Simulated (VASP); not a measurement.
# TiCd (P4/nmm) in VASP: notebook

Runs on TiCd. Level: PBEsol. Tasks: electric field gradients.

Program: VASP 6.6.1. These are calculated values, not measurements. Logs are shortened: lines on timing, memory, paths and dates and some standing lists are left out, and cuts for length are marked.

## 1. The cell of the first run

The structure is tetragonal, space group P4/nmm (No. 129). The conventional cell has a = 2.865 Å, b = 2.865 Å, c = 8.833 Å, α = 90.00°, β = 90.00°, γ = 90.00°. Within 3.7 Å of Ti (site symmetry 4mm) lie 8 Ti at 2.78 to 2.86 Å and 4 Cd at 3.08 Å. Cd (site symmetry 4mm) has 8 Cd at 2.86 to 3.06 Å and 4 Ti at 3.08 Å within 3.8 Å.

## 2. Electric field gradients, PBEsol (18.12 Å³/atom)

Contents of INCAR:

```
PREC = Accurate ; ENCUT = 520
EDIFF = 1E-8 ; ISMEAR = -1
SIGMA = 0.08 ; LREAL = False
LASPH = True ; NELM = 60
ALGO = Normal ; ISIF = 2
LWAVE = False ; LCHARG = False
GGA = PS ; LEFG = True
NBANDS = 32
```

Contents of KPOINTS:

```
regular mesh
0
Gamma
  11 11 4
```

Contents of POSCAR:

```
TiCd
1.0
    2.8647519455      0.0000000000      0.0000000000
    0.0000000000      2.8647519455      0.0000000000
    0.0000000000      0.0000000000      8.8329851654
Ti Cd
2 2
Direct
    0.0000000000      0.5000000000      0.6080000000
    0.5000000000      0.0000000000      0.3920000000
    0.0000000000      0.5000000000      0.1300000000
    0.5000000000      0.0000000000      0.8700000000
```

Potentials or basis: VASP PAW PBE potentials, release 64 (Ti_sv, Cd).

On the command line:

```bash
$ cat potpaw_PBE.64/Ti_sv/POTCAR potpaw_PBE.64/Cd/POTCAR > POTCAR
$ mpirun -np 1 vasp_std > vasp.out
```

OUTCAR:

```text
PREC = Accurate
   ENCUT = 520
   EDIFF = 1E-8
   ISMEAR = -1
   LREAL = False
   LASPH = True
   NELM = 60
   ISIF = 2
   GGA = PS

 ion  position               nearest neighbor table
   1  0.000  0.500  0.608-   2 2.78   2 2.78   2 2.78   2 2.78   4 3.08   4 3.08   4 3.08   4 3.08

   2  0.500  0.000  0.392-   1 2.78   1 2.78   1 2.78   1 2.78   3 3.08   3 3.08   3 3.08   3 3.08

   3  0.000  0.500  0.130-   4 3.06   4 3.06   4 3.06   4 3.06   2 3.08   2 3.08   2 3.08   2 3.08

   4  0.500  0.000  0.870-   3 3.06   3 3.06   3 3.06   3 3.06   1 3.08   1 3.08   1 3.08   1 3.08

  LATTYP: Found a simple tetragonal cell.
 ALAT       =     2.8647519455
 C/A-ratio  =     3.0833333334

  Lattice vectors:

 A1 = (   2.8647519455,   0.0000000000,   0.0000000000)
 A2 = (   0.0000000000,   2.8647519455,   0.0000000000)
 A3 = (   0.0000000000,   0.0000000000,   8.8329851654)

Analysis of symmetry for initial positions (statically):
=====================================================================
 Subroutine PRICEL returns:
 Original cell was already a primitive cell.

 Routine SETGRP: Setting up the symmetry group for a
 simple tetragonal supercell.

 Subroutine GETGRP returns: Found 16 space group operations
 (whereof  8 operations were pure point group operations)
 out of a pool of 16 trial point group operations.

The static configuration has the point symmetry D_2d.
 The point group associated with its full space group is D_4h.

Analysis of symmetry for dynamics (positions and initial velocities):
=====================================================================
 Subroutine PRICEL returns:
 Original cell was already a primitive cell.

 Routine SETGRP: Setting up the symmetry group for a
 simple tetragonal supercell.

 Subroutine GETGRP returns: Found 16 space group operations
 (whereof  8 operations were pure point group operations)
 out of a pool of 16 trial point group operations.

The dynamic configuration has the point symmetry D_2d.
 The point group associated with its full space group is D_4h.

 Subroutine INISYM returns: Found 16 space group operations
 (whereof  8 operations are pure point group operations),
 and found     1 'primitive' translations

----------------------------------------------------------------------------------------

                                     Primitive cell

  volume of cell :      72.4906

  direct lattice vectors                    reciprocal lattice vectors
     2.864751946  0.000000000  0.000000000     0.349070362  0.000000000  0.000000000
     0.000000000  2.864751946  0.000000000     0.000000000  0.349070362  0.000000000
     0.000000000  0.000000000  8.832985165     0.000000000  0.000000000  0.113212009

  length of vectors
     2.864751946  2.864751946  8.832985165     0.349070362  0.349070362  0.113212009

  position of ions in fractional coordinates (direct lattice)
     0.000000000  0.500000000  0.608000000
     0.500000000  0.000000000  0.392000000
     0.000000000  0.500000000  0.130000000
     0.500000000  0.000000000  0.870000000

  ion indices of the primitive-cell ions
   primitive index   ion index
                 1           1
                 2           2
                 3           3
                 4           4

----------------------------------------------------------------------------------------

 KPOINTS: regular mesh

Automatic generation of k-mesh.
 Grid dimensions read from file:
 generate k-points for:   11   11    4

 Generating k-lattice:

  Cartesian coordinates                     Fractional coordinates (reciprocal lattice)
     0.031733669  0.000000000  0.000000000     0.090909091  0.000000000  0.000000000
     0.000000000  0.031733669  0.000000000     0.000000000  0.090909091  0.000000000
     0.000000000  0.000000000  0.028303002     0.000000000  0.000000000  0.250000000

  Length of vectors
     0.031733669  0.031733669  0.028303002

[... 41 lines left out ...]
   NGX,Y,Z   is equivalent  to a cutoff of  13.93, 13.93, 13.17 a.u.
   NGXF,Y,Z  is equivalent  to a cutoff of  27.86, 27.86, 26.35 a.u.
 SYSTEM =  unknown system
   PREC   = accura    normal or accurate (medium, high low for compatibility)
   ISTART =      0    job   : 0-new  1-cont  2-samecut
   ICHARG =      2    charge: 1-file 2-atom 10-const
   ISPIN  =      1    spin polarized calculation?
   LNONCOLLINEAR =      F non collinear calculations
   LSORBIT =      F    spin-orbit coupling
   LASPH  =      T    aspherical Exc in radial PAW
   ENCUT  =  520.0 eV  38.22 Ry    6.18 a.u.   5.33  5.33 16.42*2*pi/ulx,y,z
   NELM   =     60;   NELMIN=  2; NELMDL= -5     # of ELM steps
   EDIFF  = 0.1E-07   stopping-criterion for ELM
   LREAL  =      F    real-space projection
   EDIFFG = 0.1E-06   stopping-criterion for IOM
   NSW    =      0    number of steps for IOM
   IBRION =     -1    ionic relax: 0-MD 1-quasi-New 2-CG
   NFREE  =      0    steps in history (QN), initial steepest desc. (CG)
   ISIF   =      2    stress and relaxation
   ISYM   =      2    0-nonsym 1-usesym 2-fastsym
   POTIM  = 0.5000    time-step for ionic-motion
   TEBEG  =    0.0;   TEEND  =   0.0 temperature during run
   PSTRESS=    0.0 pullay stress
   NELECT =      48.0000    total number of electrons
   NUPDOWN=      -1.0000    fix difference up-down
   EMIN   =  10.00;   EMAX   =-10.00  energy-range for DOS
   EFERMI =   0.00;   METHOD = LEGACY
   ISMEAR =    -1;   SIGMA  =   0.08  broadening in eV -4-tet -1-fermi 0-gaus
   EFERMI_NEDOS =   21; number of points for ismear=-14 and -15
   IALGO  =     38    algorithm
   IMIX   =      4    mixing-type and parameters
     AMIX     =   0.40;   BMIX     =  1.00
     AMIX_MAG =   1.60;   BMIX_MAG =  1.00
  volume/ion in A,a.u.               =      18.12       122.30
  Fermi-wavevector in a.u.,A,eV,Ry     =   1.426904  2.696457 27.702207  2.036055
  Thomas-Fermi vector in A             =   2.547131
   LORBIT       =      0    0 simple, 1 ext, 2 COOP (PROOUT), +10 PAW based schemes
   GGA     = PS    functional components
   LHFCALC =     F    Hartree Fock is set to
   AEXX    =    0.0000 exact exchange contribution
   IVDW    =     0    specifies the selected vdW correction
   LEPSILON=     F    determine dielectric tensor
   LRPA    =     F    only Hartree local field effects (RPA)
 non-spin polarized calculation
  energy-cutoff  :      520.00
  volume of cell :       72.49
 maximum number of plane-waves:      1977
 NGX is ok and might be reduce to    24
   NGX = 11   NGY = 11   NGZ = 33

 number of electron      47.9999998 magnetization

 Free energy of the ion-electron system (eV)
  ---------------------------------------------------
  ext. energy  EPLUGINS =         0.00000000
  ---------------------------------------------------
  free energy    TOTEN  =       -19.43076429 eV

  energy without entropy =      -19.37666086  energy(sigma->0) =      -19.40371258

 E-fermi :   5.7585     XC(G=0): -11.7920

 val. band max:        5.7488721319   @ k =   0.2727   0.1818   0.5000
 cond. band min:       5.7728856920   @ k =   0.4545   0.0909   0.0000
 fundamental gap:      0.0240135601
 Fermi energy:         5.7584787037

 k-point     1 :       0.0000    0.0000    0.0000
  band No.  band energies     occupation
      1     -50.9051      2.00000
      2     -50.7713      2.00000
      3     -27.3865      2.00000
      4     -27.0735      2.00000
      5     -27.0735      2.00000
      6     -26.9629      2.00000
[... 829 lines left out ...]
     31       8.9303      0.00000
     32       9.1308      0.00000

 [... further k-points ...]

------------------------ aborting loop because EDIFF is reached ----------------------------------------

  FORCE on cell =-STRESS in cart. coord.  units (eV):
  Direction    XX          YY          ZZ          XY          YZ          ZX
  --------------------------------------------------------------------------------------
  -------------------------------------------------------------------------------------
  Total        0.3320379      0.3320379      0.5142507      0.0000000      0.0000000      0.0000000
  in kB        7.3386590      7.3386590     11.3659022      0.0000000      0.0000000      0.0000000
  external PRESSURE =       8.6810734 kB  Pullay stress =       0.0000000 kB

 VOLUME and BASIS-vectors are now :
 -----------------------------------------------------------------------------
  energy-cutoff  :      520.00
  volume of cell :       72.49
      direct lattice vectors                 reciprocal lattice vectors
     2.864751946  0.000000000  0.000000000     0.349070362  0.000000000  0.000000000
     0.000000000  2.864751946  0.000000000     0.000000000  0.349070362  0.000000000
     0.000000000  0.000000000  8.832985165     0.000000000  0.000000000  0.113212009

 POSITION                                       TOTAL-FORCE (eV/Angst)
 -----------------------------------------------------------------------------------
      0.00000      1.43238      5.37045         0.000000      0.000000      0.278339
      1.43238      0.00000      3.46253         0.000000      0.000000     -0.278339
      0.00000      1.43238      1.14829         0.000000      0.000000      0.252492
      1.43238      0.00000      7.68470        -0.000000      0.000000     -0.252492
 -----------------------------------------------------------------------------------
    total drift:                                0.000000      0.000000      0.000000

  FREE ENERGIE OF THE ION-ELECTRON SYSTEM (eV)
  ---------------------------------------------------
  free  energy   TOTEN  =       -19.4307642939 eV

  energy  without entropy=      -19.3766608592  energy(sigma->0) =      -19.40371258

 Electric field gradients (V/A^2)
---------------------------------------------------------------------
 ion       V_xx      V_yy      V_zz      V_xy      V_xz      V_yz
---------------------------------------------------------------------
   1       1.250     1.250    -2.499     0.000     0.000    -0.000
   2       1.250     1.250    -2.499    -0.000     0.000    -0.000
   3      19.928    19.928   -39.856     0.000    -0.000    -0.000
   4      19.928    19.928   -39.856     0.000    -0.000    -0.000
---------------------------------------------------------------------

 Electric field gradients after diagonalization (V/A^2)
 (convention: |V_zz| > |V_xx| > |V_yy|)
----------------------------------------------------------------------
 ion       V_xx      V_yy      V_zz     asymmetry (V_yy - V_xx)/ V_zz
----------------------------------------------------------------------
   1       1.250     1.250    -2.499       0.000
   2       1.250     1.250    -2.499       0.000
   3      19.928    19.928   -39.856       0.000
   4      19.928    19.928   -39.856       0.000
----------------------------------------------------------------------

           NMR quadrupolar parameters

 Cq : quadrupolar parameter    Cq=e*Q*V_zz/h
 eta: asymmetry parameters     (V_yy - V_xx)/ V_zz
 Q  : nuclear electric quadrupole moment in mb (millibarn)
----------------------------------------------------------------------
 ion       Cq(MHz)       eta       Q (mb)
----------------------------------------------------------------------
   1      -0.006       0.000       1.000
   2      -0.006       0.000       1.000
   3      -0.096       0.000       1.000
   4      -0.096       0.000       1.000
----------------------------------------------------------------------
```

It took 3.1 min on 1 thread of Intel Xeon 6975P-C (Granite Rapids), shared host; peak memory 0.27 GiB.

Results:

* Free energy: -19.4308 eV
* Pressure: 0.9 GPa
* Largest force: 0.278 eV/Å
* Band gap on the k mesh: zero (bands 24 and 25 overlap by 0.59 eV)
* Largest electric field gradient by atom: Ti -2.5; Cd -39.9 V/Å²

Forces on the atoms (eV/Å):
```
Ti   0.000  0.000  0.278
Ti   0.000  0.000 -0.278
Cd   0.000  0.000  0.252
Cd   0.000  0.000 -0.252
```

Levels at points of the mesh, in eV from the Fermi level:
```tsv
k point	band 21	band 22	band 23	band 24	band 25	band 26	band 27	band 28
(0.00, 0.00, 0.00)	-4.98	-2.02	-1.57	-0.31	0.05	1.24	1.24	2.20
(0.00, 0.00, 0.50)	-3.41	-2.74	-1.57	-0.94	0.05	1.25	1.25	2.10
```

Electric field gradients, principal values (V/Å²):
```csv
atom,least,middle,greatest (by size)
1 Ti,1.250,1.250,-2.499
2 Ti,1.250,1.250,-2.499
3 Cd,19.928,19.928,-39.856
4 Cd,19.928,19.928,-39.856
```

Caveat: without QUAD_EFG the Cq values of the log hold for a quadrupole moment of 1 mb, not for the nuclei; the PAW data sets were made with another functional, which shifts forces and pressure a little.

[end of part 1 of 2]

The gap in the log of VASP goes by the Fermi energy; the results here count the filled bands.